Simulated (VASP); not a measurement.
# Cu3Pd (Pm-3m) in VASP: notebook

Runs on Cu3Pd. Level: PBEsol. Tasks: relaxation of shape and atoms at fixed volume, single point.

Everything below comes from runs of VASP 6.6.1. Logs are shortened: lines on timing, memory, paths and dates and some standing lists are left out, and cuts for length are marked.

### 1 The cell of the first run

Symmetry: Pm-3m, No. 221, cubic system. The conventional cell has a = 3.679 Å, b = 3.679 Å, c = 3.679 Å, α = 90.00°, β = 90.00°, γ = 90.00°. Cu (site symmetry 4/mmm) has 8 Cu at 2.60 Å and 4 Pd at 2.60 Å within 3.4 Å. Pd (site symmetry m-3m) has 12 Cu at 2.60 Å within 3.4 Å.

### 2 Relaxation of shape and atoms at fixed volume, PBEsol (12.45 Å³/atom)

INCAR reads:

```
PREC = Accurate ; ENCUT = 600
EDIFF = 1E-6 ; ISMEAR = -1
SIGMA = 0.15 ; LREAL = F
LASPH = T ; NELM = 60
ALGO = Fast ; ISIF = 4
LWAVE = F ; LCHARG = F
GGA = PS ; IBRION = 2
NSW = 80 ; EDIFFG = -0.001
```

KPOINTS reads:

```
Automatic mesh
0
Gamma
  12 12 12
```

POSCAR reads:

```
Cu3Pd
1.0
    3.6792061729      0.0000000000      0.0000000000
    0.0000000000      3.6792061729      0.0000000000
    0.0000000000      0.0000000000      3.6790540695
Cu Pd
3 1
Direct
    0.0000000000      0.5000000000      0.5000000000
    0.5000000000      0.0000000000      0.5000000000
    0.5000000000      0.5000000000      0.0000000000
    0.0000000000      0.0000000000      0.0000000000
```

Potentials or basis: VASP PAW PBE potentials, release 64 (Cu, Pd).

Started as:

```sh
$ cat potpaw_PBE.64/Cu/POTCAR potpaw_PBE.64/Pd/POTCAR > POTCAR
$ mpirun -np 1 vasp_std > vasp.out
```

OUTCAR:

```text
PREC = Accurate
   ENCUT = 600
   EDIFF = 1E-6
   ISMEAR = -1
   LREAL = F
   LASPH = T
   NELM = 60
   ISIF = 4
   GGA = PS
   IBRION = 2
   NSW = 80
   EDIFFG = -0.001

 ion  position               nearest neighbor table
   1  0.000  0.500  0.500-   3 2.60   4 2.60   3 2.60   4 2.60   4 2.60   4 2.60   3 2.60   3 2.60
                             2 2.60   2 2.60   2 2.60   2 2.60
   2  0.500  0.000  0.500-   3 2.60   4 2.60   3 2.60   4 2.60   3 2.60   3 2.60   4 2.60   4 2.60
                             1 2.60   1 2.60   1 2.60   1 2.60
   3  0.500  0.500  0.000-   1 2.60   2 2.60   1 2.60   2 2.60   2 2.60   2 2.60   1 2.60   1 2.60
                             4 2.60   4 2.60   4 2.60   4 2.60
   4  0.000  0.000  0.000-   1 2.60   2 2.60   1 2.60   2 2.60   1 2.60   1 2.60   2 2.60   2 2.60
                             3 2.60   3 2.60   3 2.60   3 2.60

  LATTYP: Found a simple tetragonal cell.
 ALAT       =     3.6792061729
 C/A-ratio  =     0.9999586586

  Lattice vectors:

 A1 = (   3.6792061729,   0.0000000000,   0.0000000000)
 A2 = (   0.0000000000,   3.6792061729,   0.0000000000)
 A3 = (   0.0000000000,   0.0000000000,   3.6790540695)

Analysis of symmetry for initial positions (statically):
=====================================================================
 Subroutine PRICEL returns:
 Original cell was already a primitive cell.

 Routine SETGRP: Setting up the symmetry group for a
 simple tetragonal supercell.

 Subroutine GETGRP returns: Found 16 space group operations
 (whereof 16 operations were pure point group operations)
 out of a pool of 16 trial point group operations.

The static configuration has the point symmetry D_4h.

Analysis of symmetry for dynamics (positions and initial velocities):
=====================================================================
 Subroutine PRICEL returns:
 Original cell was already a primitive cell.

 Routine SETGRP: Setting up the symmetry group for a
 simple tetragonal supercell.

 Subroutine GETGRP returns: Found 16 space group operations
 (whereof 16 operations were pure point group operations)
 out of a pool of 16 trial point group operations.

The dynamic configuration has the point symmetry D_4h.

 Subroutine INISYM returns: Found 16 space group operations
 (whereof 16 operations are pure point group operations),
 and found     1 'primitive' translations

----------------------------------------------------------------------------------------

                                     Primitive cell

[... 97 lines left out ...]
   NSW    =     80    number of steps for IOM
   IBRION =      2    ionic relax: 0-MD 1-quasi-New 2-CG
   NFREE  =      1    steps in history (QN), initial steepest desc. (CG)
   ISIF   =      4    stress and relaxation
   ISYM   =      2    0-nonsym 1-usesym 2-fastsym
   POTIM  = 0.5000    time-step for ionic-motion
   TEBEG  =    0.0;   TEEND  =   0.0 temperature during run
   PSTRESS=    0.0 pullay stress
   NELECT =      43.0000    total number of electrons
   NUPDOWN=      -1.0000    fix difference up-down
   EMIN   =  10.00;   EMAX   =-10.00  energy-range for DOS
   EFERMI =   0.00;   METHOD = LEGACY
   ISMEAR =    -1;   SIGMA  =   0.15  broadening in eV -4-tet -1-fermi 0-gaus
   EFERMI_NEDOS =   21; number of points for ismear=-14 and -15
   IALGO  =     68    algorithm
   IMIX   =      4    mixing-type and parameters
     AMIX     =   0.40;   BMIX     =  1.00
     AMIX_MAG =   1.60;   BMIX_MAG =  1.00
  volume/ion in A,a.u.               =      12.45        84.02
  Fermi-wavevector in a.u.,A,eV,Ry     =   1.558893  2.945880 33.064143  2.430146
  Thomas-Fermi vector in A             =   2.662331
   LORBIT       =      0    0 simple, 1 ext, 2 COOP (PROOUT), +10 PAW based schemes
   GGA     = PS    functional components
   LHFCALC =     F    Hartree Fock is set to
   AEXX    =    0.0000 exact exchange contribution
   IVDW    =     0    specifies the selected vdW correction
   LEPSILON=     F    determine dielectric tensor
   LRPA    =     F    only Hartree local field effects (RPA)
 conjugate gradient relaxation of ions
 non-spin polarized calculation
 RMM-DIIS sequential band-by-band and
  energy-cutoff  :      600.00
  volume of cell :       49.80
 maximum number of plane-waves:      1683
 NGX is ok and might be reduce to    30
   NGX = 15   NGY = 15   NGZ = 15

 number of electron      43.0000020 magnetization

 Free energy of the ion-electron system (eV)
  ---------------------------------------------------
  ext. energy  EPLUGINS =         0.00000000
  ---------------------------------------------------
  free energy    TOTEN  =       -19.32722229 eV

  energy without entropy =      -19.21577743  energy(sigma->0) =      -19.27149986

 E-fermi :   8.0140     XC(G=0): -13.0784

 val. band max:        8.0091120374   @ k =   0.5000   0.2500   0.5000
 cond. band min:       8.0297897477   @ k =   0.5000   0.5000   0.1667
 fundamental gap:      0.0206777102
 Fermi energy:         8.0140354819

 k-point     1 :       0.0000    0.0000    0.0000
  band No.  band energies     occupation
      1      -0.6862      2.00000
      2       2.8233      2.00000
      3       2.8233      2.00000
      4       3.5677      2.00000
      5       3.5677      2.00000
      6       3.5677      2.00000
[... 661 lines left out ...]
     24      11.2527      0.00000
     25      15.7784      0.00000

 [... further k-points ...]

------------------------ aborting loop because EDIFF is reached ----------------------------------------

  FORCE on cell =-STRESS in cart. coord.  units (eV):
  Direction    XX          YY          ZZ          XY          YZ          ZX
  --------------------------------------------------------------------------------------
  -------------------------------------------------------------------------------------
  Total       -0.7963619     -0.7963619     -0.7955432      0.0000000     -0.0000000     -0.0000000
  in kB      -25.6198519    -25.6198519    -25.5935156      0.0000000     -0.0000000     -0.0000000
  external PRESSURE =     -25.6110731 kB  Pullay stress =       0.0000000 kB

 VOLUME and BASIS-vectors are now :
 -----------------------------------------------------------------------------
  energy-cutoff  :      600.00
  volume of cell :       49.80
      direct lattice vectors                 reciprocal lattice vectors
     3.679206173  0.000000000  0.000000000     0.271797761  0.000000000  0.000000000
     0.000000000  3.679206173  0.000000000     0.000000000  0.271797761  0.000000000
     0.000000000  0.000000000  3.679054069     0.000000000  0.000000000  0.271808998

 POSITION                                       TOTAL-FORCE (eV/Angst)
 -----------------------------------------------------------------------------------
      0.00000      1.83960      1.83953         0.000000      0.000000      0.000000
      1.83960      0.00000      1.83953         0.000000      0.000000      0.000000
      1.83960      1.83960      0.00000         0.000000      0.000000      0.000000
      0.00000      0.00000      0.00000         0.000000      0.000000      0.000000
 -----------------------------------------------------------------------------------
    total drift:                                0.000000      0.000000     -0.000000

  FREE ENERGIE OF THE ION-ELECTRON SYSTEM (eV)
  ---------------------------------------------------
  free  energy   TOTEN  =       -19.3272222933 eV

  energy  without entropy=      -19.2157774276  energy(sigma->0) =      -19.27149986

 reached required accuracy - stopping structural energy minimisation
```

OSZICAR:

```text
N       E                     dE             d eps       ncg     rms          rms(c)
DAV:   1     0.350828676072E+03    0.35083E+03   -0.21539E+04 10080   0.306E+03
DAV:   2     0.117209731592E+02   -0.33911E+03   -0.33247E+03  9806   0.470E+02
DAV:   3    -0.220691004626E+02   -0.33790E+02   -0.32410E+02 13331   0.186E+02
DAV:   4    -0.232131952765E+02   -0.11441E+01   -0.11323E+01 14154   0.372E+01
DAV:   5    -0.232287053971E+02   -0.15510E-01   -0.15494E-01 14709   0.380E+00    0.189E+01
RMM:   6    -0.232042243555E+02    0.24481E-01   -0.57847E+01  9843   0.128E+02    0.141E+01
RMM:   7    -0.193714647160E+02    0.38328E+01   -0.16522E+01  9981   0.712E+01    0.195E+00
RMM:   8    -0.193418421249E+02    0.29623E-01   -0.66639E-01 10328   0.102E+01    0.128E+00
RMM:   9    -0.193306243504E+02    0.11218E-01   -0.19013E-01 11343   0.379E+00    0.524E-01
RMM:  10    -0.193271332055E+02    0.34911E-02   -0.29217E-02 10421   0.173E+00    0.317E-01
RMM:  11    -0.193276649249E+02   -0.53172E-03   -0.79417E-03 11311   0.778E-01    0.259E-01
RMM:  12    -0.193276451579E+02    0.19767E-04   -0.14580E-03 11451   0.378E-01    0.174E-01
RMM:  13    -0.193272202979E+02    0.42486E-03   -0.12168E-03 10329   0.399E-01    0.533E-02
RMM:  14    -0.193272846502E+02   -0.64352E-04   -0.94546E-04 10681   0.288E-01    0.627E-02
RMM:  15    -0.193272226624E+02    0.61988E-04   -0.15380E-04  9969   0.180E-01    0.268E-02
RMM:  16    -0.193272192094E+02    0.34530E-05   -0.96908E-05 10489   0.107E-01    0.650E-03
RMM:  17    -0.193272216044E+02   -0.23950E-05   -0.24967E-05 11003   0.461E-02    0.320E-03
RMM:  18    -0.193272222933E+02   -0.68885E-06   -0.52955E-06  7063   0.191E-02
   1 F= -.19327222E+02 E0= -.19271500E+02  d E =-.193272E+02
```

CONTCAR:

```text
Cu3Pd
   1.00000000000000
     3.6792061728999998    0.0000000000000000    0.0000000000000000
     0.0000000000000000    3.6792061728999998    0.0000000000000000
     0.0000000000000000    0.0000000000000000    3.6790540694999998
  Cu              Pd
     3     1
Direct
     0.0000000000000000    0.5000000000000000    0.5000000000000000
     0.5000000000000000    0.0000000000000000    0.5000000000000000
     0.5000000000000000    0.5000000000000000    0.0000000000000000
     0.0000000000000000    0.0000000000000000    0.0000000000000000

  0.00000000E+00  0.00000000E+00  0.00000000E+00
  0.00000000E+00  0.00000000E+00  0.00000000E+00
  0.00000000E+00  0.00000000E+00  0.00000000E+00
  0.00000000E+00  0.00000000E+00  0.00000000E+00
```

Wall time 2.4 min (1 thread of Intel Xeon 6975P-C (Granite Rapids), shared host); peak memory 0.38 GiB.

Results:

```
Free energy             : -19.3272 eV
Pressure after relaxing : -2.6 GPa
Band gap on the k mesh  : zero (an odd number of electrons rules out a gap without spin polarisation)
```

Final structure:
```
Cu Pd
1.0
     3.67921    0.00000    0.00000
     0.00000    3.67921    0.00000
     0.00000    0.00000    3.67905
Cu Pd
3 1
Direct
  0.00000 0.50000 0.50000
  0.50000 0.00000 0.50000
  0.50000 0.50000 0.00000
  0.00000 0.00000 0.00000
```

Caveat: the relaxation stopped at its first step, so nothing moved; the PAW data sets were made with another functional, which shifts forces and pressure a little.

### 3 Single point, PBEsol

This run uses another cell than the first one, of 12.19 Å³/atom.

INCAR reads:

```
  ALGO = Fast
  EDIFF = 1E-6
  ENCUT = 520
  GGA = PS
  ISIF = 2
  ISMEAR = 0
  LASPH = True
  LCHARG = False
  LREAL = False
  LWAVE = False
  NBANDS = 30
  NELM = 100
  PREC = Accurate
  SIGMA = 0.1
```

KPOINTS reads:

```
k-points
0
Gamma
  14 14 14
```

POSCAR reads:

```
Cu3Pd
1.0
    3.6538027193      0.0000000000      0.0000000000
    0.0000000000      3.6538027193      0.0000000000
    0.0000000000      0.0000000000      3.6538027193
Cu Pd
3 1
Direct
    0.0000000000      0.5000000000      0.5000000000
    0.5000000000      0.0000000000      0.5000000000
    0.5000000000      0.5000000000      0.0000000000
    0.0000000000      0.0000000000      0.0000000000
```

Potentials or basis: VASP PAW PBE potentials, release 64 (Cu, Pd).

Started as:

```sh
$ cat potpaw_PBE.64/Cu/POTCAR potpaw_PBE.64/Pd/POTCAR > POTCAR
$ mpirun -np 1 vasp_std > vasp.out
```

Wall time 1.8 min (1 thread of Intel Xeon 6975P-C (Granite Rapids), shared host); peak memory 0.26 GiB.

Results (log left out):

```yaml
Free_energy: -19.2836 eV
Pressure: 0.6 GPa
Band_gap_on_the_k_mesh: zero (an odd number of electrons rules out a gap without spin polarisation)
```

Levels at points of the mesh, in eV from the Fermi level:
```tsv
k point	band 19	band 20	band 21	band 22	band 23	band 24	band 25	band 26
(0.00, 0.00, 0.00)	-0.39	-0.39	-0.39	2.06	2.06	2.06	8.46	8.59
(0.50, 0.00, 0.00)	-1.53	-1.20	-1.20	-0.41	7.10	7.10	7.31	7.31
(0.50, 0.50, 0.00)	-1.62	-1.62	0.05	0.05	1.16	1.29	9.47	10.83
(0.50, 0.50, 0.50)	-0.89	-0.74	-0.74	-0.22	-0.22	-0.22	5.09	5.09
```

Caveat: the PAW data sets were made with another functional, which shifts forces and pressure a little.
